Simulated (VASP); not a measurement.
# YbAl3 (Pm-3m) in VASP: a series of runs, part 2 of 2

VASP 6.6.1. The steps go on from the part before.

**4. Single point, r2SCAN**

The input, POSCAR:

```
YbAl3
1.0
    4.2921000000      0.0000000000      0.0000000000
    0.0000000000      4.2921000000      0.0000000000
    0.0000000000      0.0000000000      4.2921000000
Yb Al
1 3
Direct
    0.0000000000      0.0000000000      0.0000000000
    0.0000000000      0.5000000000      0.5000000000
    0.5000000000      0.5000000000      0.0000000000
    0.5000000000      0.0000000000      0.5000000000
```

The input, INCAR.step1:

```
  ALGO = Normal
  EDIFF = 1E-4
  ENCUT = 520
  GGA = PE
  ISMEAR = -1
  LASPH = T
  LCHARG = F
  LREAL = F
  LWAVE = T
  NBANDS = 24
  NELM = 100
  PREC = Accurate
  SIGMA = 0.1
```

The input, INCAR.step2:

```
  ALGO = Normal
  EDIFF = 1E-6
  ENCUT = 520
  ISIF = 2
  ISMEAR = -1
  ISTART = 1
  LASPH = T
  LCHARG = F
  LMIXTAU = T
  LREAL = F
  LWAVE = F
  METAGGA = R2SCAN
  NBANDS = 24
  NELM = 100
  PREC = Accurate
  SIGMA = 0.1
```

The input, KPOINTS:

```
k-points
0
Gamma
  4 4 4
```

Potentials or basis: VASP PAW PBE potentials, release 64 (Yb, Al).

The run is started by

```sh
cat potpaw_PBE.64/Yb/POTCAR potpaw_PBE.64/Al/POTCAR > POTCAR
cp INCAR.step1 INCAR
mpirun -np 1 vasp_std > vasp.out
cp INCAR.step2 INCAR
mpirun -np 1 vasp_std > vasp.out
```

OUTCAR:

```text
EDIFF = 1E-6
   ENCUT = 520
   ISIF = 2
   ISMEAR = -1
   ISTART = 1
   LASPH = T
   LREAL = F
   METAGGA = R2SCAN
   NELM = 100
   PREC = Accurate

 ion  position               nearest neighbor table
   1  0.000  0.000  0.000-   2 3.03   3 3.03   4 3.03   2 3.03   4 3.03   2 3.03   3 3.03   2 3.03
                             3 3.03   4 3.03   4 3.03   3 3.03
   2  0.000  0.500  0.500-   1 3.03   3 3.03   4 3.03   1 3.03   3 3.03   1 3.03   4 3.03   1 3.03
                             3 3.03   4 3.03   3 3.03   4 3.03
[... 458 lines left out ...]
  --------------------------------------------------------------------------------------
  -------------------------------------------------------------------------------------
  Total       -2.3012754     -2.3012754     -2.3012754      0.0000000      0.0000000      0.0000000
  in kB      -46.6304573    -46.6304573    -46.6304573      0.0000000      0.0000000      0.0000000
  external PRESSURE =     -46.6304573 kB  Pullay stress =       0.0000000 kB

 VOLUME and BASIS-vectors are now :
 -----------------------------------------------------------------------------
  energy-cutoff  :      520.00
  volume of cell :       79.07
      direct lattice vectors                 reciprocal lattice vectors
     4.292100000  0.000000000  0.000000000     0.232986184  0.000000000  0.000000000
     0.000000000  4.292100000  0.000000000     0.000000000  0.232986184  0.000000000
     0.000000000  0.000000000  4.292100000     0.000000000  0.000000000  0.232986184

 POSITION                                       TOTAL-FORCE (eV/Angst)
 -----------------------------------------------------------------------------------
      0.00000      0.00000      0.00000         0.000000      0.000000      0.000000
      0.00000      2.14605      2.14605         0.000000      0.000000      0.000000
      2.14605      2.14605      0.00000         0.000000      0.000000      0.000000
      2.14605      0.00000      2.14605         0.000000      0.000000      0.000000
 -----------------------------------------------------------------------------------
    total drift:                               -0.000000      0.000000      0.000000

  FREE ENERGIE OF THE ION-ELECTRON SYSTEM (eV)
  ---------------------------------------------------
  free  energy   TOTEN  =       -57.2947221656 eV

  energy  without entropy=      -57.2182349440  energy(sigma->0) =      -57.25647855
```

OUTCAR.step1:

```text
EDIFF = 1E-4
   ENCUT = 520
   GGA = PE
   ISMEAR = -1
   LASPH = T
[... 484 lines left out ...]
      0.00000      0.00000      0.00000         0.000000      0.000000      0.000000
      0.00000      2.14605      2.14605         0.000000      0.000000      0.000000
      2.14605      2.14605      0.00000         0.000000      0.000000      0.000000
      2.14605      0.00000      2.14605         0.000000      0.000000      0.000000
 -----------------------------------------------------------------------------------
    total drift:                                0.000000      0.000000      0.000000

  FREE ENERGIE OF THE ION-ELECTRON SYSTEM (eV)
  ---------------------------------------------------
  free  energy   TOTEN  =       -16.1843400158 eV

  energy  without entropy=      -16.1093906568  energy(sigma->0) =      -16.14686534
```

It took 90 s on 1 thread of Intel Xeon Platinum 8259CL at 2.50GHz (Skylake/Cascade Lake), shared host; peak memory 0.2 GiB.

What came out:

```
Free energy : -57.2947 eV
Pressure    : -4.7 GPa
```

Caveat: the k points lie up to 0.37 Å⁻¹ apart; the PAW data sets were made with another functional, which shifts forces and pressure a little; spin-orbit coupling is left out, which moves the levels of the heavy elements; without U or exact exchange the f levels are misplaced, which can shift volumes.

**5. Single point, r2SCAN**

POSCAR is that of step 4.

The input, INCAR.step1:

```
  PREC = Accurate
  ENCUT = 520
  ISMEAR = -1
  SIGMA = 0.1
  LREAL = F
  LASPH = T
  NELM = 100
  NBANDS = 24
  GGA = PE
  ALGO = Normal
  EDIFF = 1E-4
  LWAVE = T
  LCHARG = F
```

The input, INCAR.step2:

```
  PREC = Accurate
  ENCUT = 520
  EDIFF = 1E-6
  ISMEAR = -1
  SIGMA = 0.1
  LREAL = F
  LASPH = T
  NELM = 100
  ALGO = Normal
  ISIF = 2
  LWAVE = F
  LCHARG = F
  METAGGA = R2SCAN
  LMIXTAU = T
  NBANDS = 24
  ISTART = 1
```

The input, KPOINTS:

```
regular mesh
0
Gamma
  5 5 5
```

The run is started by

```sh
cat potpaw_PBE.64/Yb/POTCAR potpaw_PBE.64/Al/POTCAR > POTCAR
cp INCAR.step1 INCAR
mpirun -np 1 vasp_std > vasp.out
cp INCAR.step2 INCAR
mpirun -np 1 vasp_std > vasp.out
```

Wall time 80 s (1 thread of Intel Xeon Platinum 8259CL at 2.50GHz (Skylake/Cascade Lake), shared host); peak memory 0.2 GiB.

Results (log left out):

```yaml
Free_energy: -57.2489 eV
Pressure: -3.9 GPa
```

Levels at points of the mesh, in eV from the Fermi level:
| k point | band 13 | band 14 | band 15 | band 16 | band 17 | band 18 | band 19 | band 20 |
| --- | --- | --- | --- | --- | --- | --- | --- | --- |
| (0.00, 0.00, 0.00) | -0.58 | -0.51 | -0.31 | -0.31 | -0.31 | 1.91 | 2.96 | 2.96 |

Caveat: the PAW data sets were made with another functional, which shifts forces and pressure a little; spin-orbit coupling is left out, which moves the levels of the heavy elements; without U or exact exchange the f levels are misplaced, which can shift volumes.

**6. Summary**

| k mesh | gap on the mesh (eV) | pressure (GPa) |
| --- | --- | --- |
| 2 × 2 × 2 | none | -5.6 |
| 3 × 3 × 3 | none | -3.8 |
| 4 × 4 × 4 | none | -4.7 |
| 5 × 5 × 5 | none | -3.9 |

Alike in all rows: task single point; level r2SCAN; potentials or basis VASP PAW PBE potentials, release 64 (Yb, Al); no spin polarisation; cell as given; cutoff (eV) 520; smearing fermi-dirac 0.1 eV.

Caveats: some runs use coarse meshes; the PAW data sets were made with another functional, which shifts forces and pressure a little; spin-orbit coupling is left out, which moves the levels of the heavy elements; without U or exact exchange the f levels are misplaced, which can shift volumes.

Absolute energies hang on the potentials; compare differences alone.
